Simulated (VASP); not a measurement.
## P2W: does spin-orbit coupling change the cell?

Does spin-orbit coupling change the relaxed cell of P2W? The starting structure is a measured crystal structure from the Crystallography Open Database. The first relaxation on each setting starts from this cell expanded by 3 % in volume.

Main program and level: VASP 6.6.1; Kohn-Sham DFT with plane waves and PAW; PBEsol and PBEsol + spin-orbit coupling.

**1. The structure**

The structure is orthorhombic, space group Cmc2_1 (No. 36). The conventional cell has a = 3.165 Å, b = 11.160 Å, c = 4.973 Å, α = 90.00°, β = 90.00°, γ = 90.00°. W has 7 P at 2.48 to 2.49 Å nearest. P has 1 P at 2.15 Å and 3 W at 2.49 Å nearest. Nearest to P lie 1 P at 2.15 Å and 4 W at 2.48 to 2.49 Å. Farther neighbours are not listed.

Structure file:

```cif
data_structure
_symmetry_space_group_name_H-M 'Cmc2_1'
_symmetry_Int_Tables_number 36
_cell_length_a 3.1649
_cell_length_b 11.1599
_cell_length_c 4.9732
_cell_angle_alpha 90.000
_cell_angle_beta 90.000
_cell_angle_gamma 90.000
_cell_volume 175.65
loop_
_atom_site_label
_atom_site_type_symbol
_atom_site_symmetry_multiplicity
_atom_site_Wyckoff_symbol
_atom_site_fract_x
_atom_site_fract_y
_atom_site_fract_z
_atom_site_occupancy
W1 W 4 a 0.00000 0.90686 0.00000 1
P1 P 4 a 0.00000 0.70200 0.19970 1
P2 P 4 a 0.00000 0.57010 0.88330 1
```

**2. Relaxation without spin-orbit coupling**

This run starts from the cell of an earlier relaxation, which isn't shown; the restart sets up the plane waves anew.

INCAR reads:

```
SYSTEM = P2W
PREC = Accurate
ENCUT = 450
EDIFF = 1E-06
NELM = 100
ISMEAR = 0
SIGMA = 0.05
LREAL = .FALSE.
ALGO = Normal
GGA = PS
NBANDS = 22
LASPH = .TRUE.
LORBIT = 11
LWAVE = .FALSE.
LCHARG = .FALSE.
KPAR = 8
IBRION = 2
NSW = 50
ISIF = 3
EDIFFG = -0.006
```

POSCAR reads:

```
P2W
1.0
    3.1501027281      0.0000000000      0.0000000000
    0.0000000000      0.0000000000      4.9510145071
    1.5750513640     -5.5639065357      0.0000000000
W P
2 4
Direct
    0.9069373990      0.5004120114      0.1861252021
    0.0930626010      0.0004120114      0.8138747979
    0.7030200319      0.2994103481      0.5939599362
    0.2969799681      0.7994103481      0.4060400638
    0.5701878149      0.6171776405      0.8596243701
    0.4298121851      0.1171776405      0.1403756299
```

KPOINTS reads:

```
Automatic mesh
0
Gamma
8 6 8
0 0 0
```

PAW data sets: W and P (PBE family, release 64).

The run is started by

```
> mpirun -np 8 vasp_std
```

The program printed:

```text
[banner, memory and clock lines left out]
running    8 mpi-ranks, on    1 nodes
 distrk:  each k-point on    1 cores,    8 groups
 distr:  one band on    1 cores,    1 groups

 POSCAR found type information on POSCAR W P
 POSCAR found :  2 types and       6 ions
|                                                                             |
|           W    W    AA    RRRRR   N    N  II  N    N   GGGG   !!!           |
|           W    W   A  A   R    R  NN   N  II  NN   N  G    G  !!!           |
|           W    W  A    A  R    R  N N  N  II  N N  N  G       !!!           |
|           W WW W  AAAAAA  RRRRR   N  N N  II  N  N N  G  GGG   !            |
|           WW  WW  A    A  R   R   N   NN  II  N   NN  G    G                |
|           W    W  A    A  R    R  N    N  II  N    N   GGGG   !!!           |
|                                                                             |
|     For optimal performance we recommend to set                             |
|       NCORE = 2 up to number-of-cores-per-socket                            |
|     NCORE specifies how many cores store one orbital (NPAR=cpu/NCORE).      |
|     This setting can greatly improve the performance of VASP for DFT.       |
|     The default, NCORE=1 might be grossly inefficient on modern             |
|     multi-core architectures or massively parallel machines. Do your        |
|     Unfortunately you need to use the default for GW and RPA                |
|     calculations (for HF NCORE is supported but not extensively tested      |
|     yet).                                                                   |
|                                                                             |

|                                                                             |
|               ----> ADVICE to this user running VASP <----                  |
|                                                                             |
|     You enforced a specific xc type in the INCAR file but a different       |
|     [... a line on the potential file left out ...]
|     I HOPE YOU KNOW WHAT YOU ARE DOING!                                     |
|                                                                             |

 LDA part: xc-table for (Slater+PW92), standard interpolation
 POSCAR, INCAR and KPOINTS ok, starting setup
 FFT: planning ... GRIDC
 FFT: planning ... GRID_SOFT
 FFT: planning ... GRID
 WAVECAR not read
 entering main loop
       N       E                     dE             d eps       ncg     rms          rms(c)
DAV:   1     0.101030532940E+03    0.10103E+03   -0.12817E+04  3696   0.115E+03
DAV:   2    -0.462551078331E+02   -0.14729E+03   -0.13791E+03  4724   0.251E+02
DAV:   3    -0.553656758341E+02   -0.91106E+01   -0.88327E+01  5128   0.555E+01
DAV:   4    -0.555501765918E+02   -0.18450E+00   -0.18324E+00  4948   0.835E+00
DAV:   5    -0.555547882110E+02   -0.46116E-02   -0.46069E-02  5100   0.121E+00    0.380E+01
DAV:   6    -0.539942163587E+02    0.15606E+01   -0.67897E+00  5714   0.130E+01    0.159E+01
DAV:   7    -0.537524440076E+02    0.24177E+00   -0.12189E+00  4934   0.664E+00    0.908E+00
DAV:   8    -0.536786278463E+02    0.73816E-01   -0.21470E-01  5126   0.298E+00    0.685E-01
DAV:   9    -0.536778909401E+02    0.73691E-03   -0.17983E-02  4934   0.769E-01    0.486E-01
DAV:  10    -0.536776964152E+02    0.19452E-03   -0.16629E-03  4754   0.240E-01    0.235E-01
DAV:  11    -0.536776485110E+02    0.47904E-04   -0.38381E-04  5054   0.113E-01    0.626E-02
DAV:  12    -0.536776518062E+02   -0.32951E-05   -0.69614E-05  4778   0.560E-02    0.185E-02
DAV:  13    -0.536776501608E+02    0.16453E-05   -0.48726E-06  4608   0.130E-02    0.934E-03
DAV:  14    -0.536776495403E+02    0.62054E-06   -0.14179E-06  3122   0.766E-03
   1 F= -.53677650E+02 E0= -.53676730E+02  d E =-.536776E+02
 curvature:   0.00 expect dE= 0.000E+00 dE for cont linesearch  0.000E+00
 trial: gam= 0.00000 g(F)=  0.247E-05 g(S)=  0.836E-05 ort = 0.000E+00 (trialstep = 0.100E+01)
 search vector abs. value=  0.108E-04
 reached required accuracy - stopping structural energy minimisation
```

The job ended after 21 s (8 MPI ranks of AMD EPYC 7R43, shared host; peak memory 1.9 GiB; 2.7 min of CPU time).

Lines that name or quote the potential files are left out of all logs, and their timing lines are given in words.

OUTCAR, selected parts (step 2):

```text
ion  position               nearest neighbor table
   1  0.907  0.500  0.186-   5 2.47   5 2.47   3 2.48   6 2.48   6 2.48   4 2.48   4 2.48   2 3.23
                             2 3.23
   2  0.093  0.000  0.814-   6 2.47   6 2.47   4 2.48   5 2.48   5 2.48   3 2.48   3 2.48   1 3.23
                             1 3.23
   3  0.703  0.299  0.594-   5 2.16   1 2.48   2 2.48   2 2.48
   4  0.297  0.799  0.406-   6 2.16   2 2.48   1 2.48   1 2.48
   5  0.570  0.617  0.860-   3 2.16   1 2.47   1 2.47   2 2.48   2 2.48   6 2.93   6 2.93
   6  0.430  0.117  0.140-   4 2.16   2 2.47   2 2.47   1 2.48   1 2.48   5 2.93   5 2.93

  LATTYP: Found a base centered orthorhombic cell.
 ALAT       =     3.1501027281
 B/A-ratio  =     3.5325238673
 C/A-ratio  =     1.5716993808

 Subroutine GETGRP returns: Found  4 space group operations
 (whereof  2 operations were pure point group operations)

The static configuration has the point symmetry C_1h.
 The point group associated with its full space group is C_2v.

 Found     84 irreducible k-points:

   k-points           NKPTS =     84   k-points in BZ     NKDIM =     84   number of bands    NBANDS=     22

   dimension x,y,z NGX =    24 NGY =   36 NGZ =   40
   dimension x,y,z NGXF=    48 NGYF=   72 NGZF=   80

   ENCUT  =  450.0 eV  33.07 Ry    5.75 a.u.   5.45  8.56 10.00*2*pi/ulx,y,z

   NELECT =      32.0000    total number of electrons

 k-points in reciprocal lattice and weights: Automatic mesh
   0.00000000  0.00000000  0.00000000       0.003
   0.12500000  0.00000000 -0.00000000       0.010
   0.25000000  0.00000000 -0.00000000       0.010
   0.37500000  0.00000000 -0.00000000       0.010
   0.50000000  0.00000000 -0.00000000       0.005
   0.00000000  0.16666667  0.00000000       0.005
   0.12500000  0.16666667 -0.00000000       0.021
   0.25000000  0.16666667 -0.00000000       0.021
   0.37500000  0.16666667 -0.00000000       0.021
[...]
0.00000000  0.33333333  0.50000000       0.005
   0.00000000  0.50000000  0.50000000       0.003

 average (electrostatic) potential at core
       1 -36.0445       2 -36.0445       3 -79.6668       4 -79.6668       5 -79.9539
       6 -79.9539

 E-fermi :   9.2392

 k-point     1 :       0.0000    0.0000    0.0000
  band No.  band energies     occupation
    ...
     12       6.7400      2.00000
     13       7.1215      2.00000
     14       7.7360      2.00000
     15       8.0248      2.00000
     16       8.3821      2.00000
     17       9.5806      0.00000
     18      10.6368      0.00000
     19      10.6374      0.00000
     20      11.3023      0.00000
     21      12.1531      0.00000
    ...

 k-point     2 :       0.1250    0.0000   -0.0000
  band No.  band energies     occupation
    ...
     12       6.6505      2.00000
     13       6.9319      2.00000
     14       7.5794      2.00000
     15       8.2546      2.00000
     16       8.7447      2.00000
     17      10.0612      0.00000
     18      10.3073      0.00000
     19      11.1518      0.00000
     20      11.4194      0.00000
     21      12.0842      0.00000
    ...

 k-point     3 :       0.2500    0.0000   -0.0000
  band No.  band energies     occupation
    ...
     12       6.2629      2.00000
     13       6.4587      2.00000
     14       7.0754      2.00000
     15       8.2026      2.00000
     16       9.2101      1.58867
     17      10.1550      0.00000
     18      10.5057      0.00000
     19      11.3442      0.00000
     20      12.0152      0.00000
     21      12.4031      0.00000
    ...

  Total        0.0264565      0.0058115      0.0174932      0.0000000      0.0000000      0.0000000
  in kB        0.4884771      0.1073008      0.3229838      0.0000000      0.0000000      0.0000000
  external PRESSURE =       0.3062539 kB  Pullay stress =       0.0000000 kB

  energy-cutoff  :      450.00
  volume of cell :       86.78
      direct lattice vectors                 reciprocal lattice vectors
     3.150102728  0.000000000  0.000000000     0.317449965  0.089864917  0.000000000
     0.000000000  0.000000000  4.951014507     0.000000000  0.000000000  0.201978806
     1.575051364 -5.563906536  0.000000000     0.000000000 -0.179729834  0.000000000

 POSITION                                       TOTAL-FORCE (eV/Angst)
 -----------------------------------------------------------------------------------
      3.15010     -1.03558      2.47755         0.000000      0.001530      0.000764
      1.57505     -4.52832      0.00204        -0.000000     -0.001530      0.000764
      3.15010     -3.30474      1.48238         0.000000      0.000696     -0.002501
      1.57505     -2.25917      3.95789        -0.000000     -0.000696     -0.002501
      3.15010     -4.78287      3.05566         0.000000      0.003596      0.001736
      1.57505     -0.78104      0.58015        -0.000000     -0.003596      0.001736
 -----------------------------------------------------------------------------------
    total drift:                                0.000000      0.000000      0.000672

  FREE ENERGIE OF THE ION-ELECTRON SYSTEM (eV)
  ---------------------------------------------------
  free  energy   TOTEN  =       -53.6776495403 eV

  energy  without entropy=      -53.6758095451  energy(sigma->0) =      -53.67672954

 reached required accuracy - stopping structural energy minimisation

 total charge
# of ion       s       p       d       tot
------------------------------------------
    1        0.562   0.685   4.467   5.715
    2        0.562   0.685   4.467   5.715
    3        1.030   1.455   0.000   2.484
    4        1.030   1.455   0.000   2.484
    5        1.022   1.466   0.000   2.488
    6        1.022   1.466   0.000   2.488
--------------------------------------------------
tot          5.227   7.213   8.934  21.374

[... 3 further parts left out ...]
```

CONTCAR:

```
P2W
   1.00000000000000
     3.1501027280999998    0.0000000000000000    0.0000000000000000
     0.0000000000000000    0.0000000000000000    4.9510145071000000
     1.5750513639999999   -5.5639065357000002    0.0000000000000000
  W               P
     2     4
Direct
     0.9069373990000003    0.5004120114000017    0.1861252021000013
     0.0930626009999997    0.0004120114000017    0.8138747978999987
     0.7030200319000031    0.2994103480999968    0.5939599362000010
     0.2969799680999969    0.7994103480999968    0.4060400637999990
     0.5701878149000024    0.6171776405000031    0.8596243701000006
     0.4298121850999976    0.1171776405000031    0.1403756298999994
```

The PAW data sets were made with PBE, which is usual practice but a small mismatch for other functionals. The data set W keeps the semicore shell frozen, which is cheaper and a little less accurate. The run keeps the 4 symmetry operations of its start, so it cannot find a distortion of lower symmetry.

Without spin-orbit coupling the relaxed cell holds 14.463 Å³ an atom, with a = 3.150 Å, b = 11.128 Å and c = 4.951 Å.

**3. Relaxation with spin-orbit coupling**

Against step 2 the input has LNONCOLLINEAR = .TRUE., MAGMOM = 0 0 0 0 0 0 0 0 0 0 0 0 0 0 0 0 0 0, GGA_COMPAT = .FALSE. and LSORBIT = .TRUE. (also changed: NBANDS and LMAXMIX). This run starts from the cell of an earlier relaxation, which isn't shown; the restart sets up the plane waves anew.

Changes to INCAR since step 2:

```diff
@@ -10,4 +10,9 @@
 GGA = PS
-NBANDS = 22
+LNONCOLLINEAR = .TRUE.
+MAGMOM = 0 0 0 0 0 0 0 0 0 0 0 0 0 0 0 0 0 0
+NBANDS = 44
+GGA_COMPAT = .FALSE.
 LASPH = .TRUE.
+LSORBIT = .TRUE.
+LMAXMIX = 4
 LORBIT = 11
```

POSCAR reads:

```
P2W
1.0
    3.1485771513      0.0000000000      0.0000000000
    0.0000000000      0.0000000000      4.9488594012
    1.5742885757     -5.5668232130      0.0000000000
W P
2 4
Direct
    0.9068796375      0.5004492566      0.1862407249
    0.0931203625      0.0004492566      0.8137592751
    0.7030958850      0.2994125424      0.5938082300
    0.2969041150      0.7994125424      0.4061917700
    0.5701991932      0.6171382010      0.8596016136
    0.4298008068      0.1171382010      0.1403983864
```

KPOINTS is that of step 2.

The run is started by

```
> mpirun -np 8 vasp_ncl
```

The program printed:

```text
[banner, memory and clock lines left out]
running    8 mpi-ranks, on    1 nodes
[...]
[... a notice as in an earlier step ...]

 [... a notice as in an earlier step ...]

 LDA part: xc-table for (Slater+PW92), standard interpolation
 POSCAR, INCAR and KPOINTS ok, starting setup
[...]
entering main loop
       N       E                     dE             d eps       ncg     rms          rms(c)
DAV:   1     0.107256531313E+03    0.10726E+03   -0.12828E+04 11088   0.116E+03
DAV:   2    -0.448543108162E+02   -0.15211E+03   -0.14355E+03 13804   0.257E+02
DAV:   3    -0.555262804655E+02   -0.10672E+02   -0.10315E+02 15016   0.616E+01
DAV:   4    -0.558321565766E+02   -0.30588E+00   -0.30288E+00 14600   0.113E+01
[...]
DAV:  11    -0.540046144731E+02    0.11834E-03   -0.59923E-04 13920   0.133E-01    0.741E-02
DAV:  12    -0.540046170196E+02   -0.25465E-05   -0.11691E-04 14312   0.605E-02    0.381E-02
DAV:  13    -0.540046160226E+02    0.99700E-06   -0.43373E-06 14176   0.132E-02
   1 F= -.54004616E+02 E0= -.54003734E+02  d E =-.540046E+02  mag=     0.0000    -0.0000    -0.0000
[...]
reached required accuracy - stopping structural energy minimisation
```

Wall time 1.9 min (8 MPI ranks); peak memory 5.2 GiB; 15 min of CPU time.

OUTCAR, selected parts (step 3):

```text
  Total        0.0290700      0.0103000      0.0173661     -0.0000000      0.0000000      0.0000000
  in kB        0.5369439      0.1902485      0.3207638     -0.0000000      0.0000000      0.0000000
  external PRESSURE =       0.3493188 kB  Pullay stress =       0.0000000 kB

 POSITION                                       TOTAL-FORCE (eV/Angst)
 -----------------------------------------------------------------------------------
      3.14858     -1.03677      2.47665        -0.000000      0.001861      0.001546
      1.57429     -4.53005      0.00222         0.000000     -0.001861      0.001546
      3.14858     -3.30563      1.48175        -0.000000      0.001451     -0.002564
      1.57429     -2.26120      3.95618         0.000000     -0.001451     -0.002564
      3.14858     -4.78525      3.05413        -0.000000      0.004169      0.001017
      1.57429     -0.78157      0.57970         0.000000     -0.004169      0.001017
 -----------------------------------------------------------------------------------
    total drift:                                0.000000     -0.000000      0.000443

  FREE ENERGIE OF THE ION-ELECTRON SYSTEM (eV)
  ---------------------------------------------------
  free  energy   TOTEN  =       -54.0046160226 eV

  energy  without entropy=      -54.0028517286  energy(sigma->0) =      -54.00373388

 magnetization (x)
# of ion       s       p       d       tot
------------------------------------------
    1       -0.000  -0.000  -0.000  -0.000
    2        0.000   0.000   0.000   0.000
    3        0.000   0.000   0.000   0.000
    4       -0.000  -0.000   0.000  -0.000
    5       -0.000   0.000   0.000   0.000
    6        0.000  -0.000   0.000  -0.000
--------------------------------------------------
tot          0.000  -0.000   0.000  -0.000

 magnetization (y)
# of ion       s       p       d       tot
------------------------------------------
    1        0.000   0.000   0.000   0.000
    2        0.000   0.000   0.000   0.000
    3        0.000   0.000   0.000   0.000
    4        0.000   0.000   0.000   0.000
    5        0.000   0.000   0.000   0.000
    6        0.000   0.000   0.000   0.000
--------------------------------------------------
tot          0.000   0.000   0.000   0.000

 magnetization (z)
# of ion       s       p       d       tot
------------------------------------------
    1        0.000   0.000   0.000   0.000
    2        0.000   0.000   0.000   0.000
    3        0.000   0.000   0.000   0.000
    4        0.000   0.000   0.000   0.000
    5        0.000   0.000   0.000   0.000
    6        0.000   0.000   0.000   0.000
--------------------------------------------------
tot          0.000   0.000   0.000   0.000

[... 1 part as in an earlier step ...]

[... 3 further parts left out ...]
[key lines of the parts left out:]
E-fermi :   9.2644
```

With spin-orbit coupling the relaxed cell holds 14.457 Å³ an atom, with a = 3.149 Å, b = 11.134 Å and c = 4.949 Å.

**4. The runs compared**

```
                        run  volume (Å³/atom)   a (Å)    b (Å)   c (Å)  pressure left (GPa)  core minutes
without spin-orbit coupling            14.463  3.1501  11.1278   4.951                0.031          17.6
   with spin-orbit coupling            14.457  3.1486  11.1336  4.9489                0.035          99.2
```

Core minutes are wall time times ranks, summed over the relaxations behind a row (those for a bulk modulus apart), on shared hosts.

**5. Outcome**

* volume without spin-orbit coupling: 14.463 Å³/atom
* volume with spin-orbit coupling: 14.457 Å³/atom

**Reading.** The run with spin-orbit coupling gives a volume -0.04 % from the one without (a -0.05 %, b +0.05 % and c -0.04 %). The relaxations stop with 0.031 and 0.035 GPa left; at a bulk modulus of 50 GPa, to name a scale, that difference alone shifts the volume by 0.01 %. The k mesh isn't tested here. GGA_COMPAT also differs between the two, which alone can make a change this small. Further runs on this material are not shown.

[Lines on the potential files, build, host, timing and source positions are cut from VASP's logs without a mark.]

[Logs are printed without paths, hosts, clocks, repeated set-up lines and the standing remarks that a program may print on its own settings, such as how far it seeks lower states.]

[Hosts, paths, dates, database ids (printed as entryN), source tags and the programs' standing remarks are cut or masked in the printed files.]
